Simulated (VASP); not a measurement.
MgSe (rock salt): the lattice constant a from VASP (plane waves, PAW) at several levels of theory. Static lattice.  The measured value holds thermal and zero-point effects that the static calculation lacks.

| level | lattice constant a (Å) | error against measurement |
|---|---|---|
| LDA | 5.384 | -1.4 % |
| PBE | 5.505 | +0.8 % |
| PBEsol | 5.448 | -0.2 % |
| RPBE | 5.557 | +1.8 % |
| AM05 | 5.456 | -0.1 % |
| PBE-D3(BJ) | 5.421 | -0.7 % |
| PBE-D4 | 5.439 | -0.4 % |
| optB88-vdW | 5.490 | +0.6 % |
| rev-vdW-DF2 | 5.476 | +0.3 % |
| revTPSS | 5.479 | +0.3 % |
| SCAN | 5.456 | -0.1 % |
| r2SCAN | 5.464 | +0.1 % |
| r2SCAN+rVV10 | 5.450 | -0.2 % |
| HSEsol | 5.423 | -0.7 % |
| PBE0 | 5.458 | -0.0 % |

Measured: 5.460 Å (as given by M J Lucero et al., Journal of Physics Condensed Matter (2012), arXiv:1111.4515).

The cell of the LDA run:

```
CELL_PARAMETERS angstrom
      0.00000     2.69193     2.69193
      2.69193     0.00000     2.69193
      2.69193     2.69193     0.00000
ATOMIC_POSITIONS crystal
  Mg 0.00000 0.00000 0.00000
  Se 0.50000 0.50000 0.50000
```

Only levels that ran to the end are used. Left out are those held back, those with too coarse a band path, GW runs whose mesh misses a band edge, hybrids' fits of cells that aren't cubic and levels without matching references; a question may draw on a part of the rest.

The compound is MgSe in the rock salt structure.
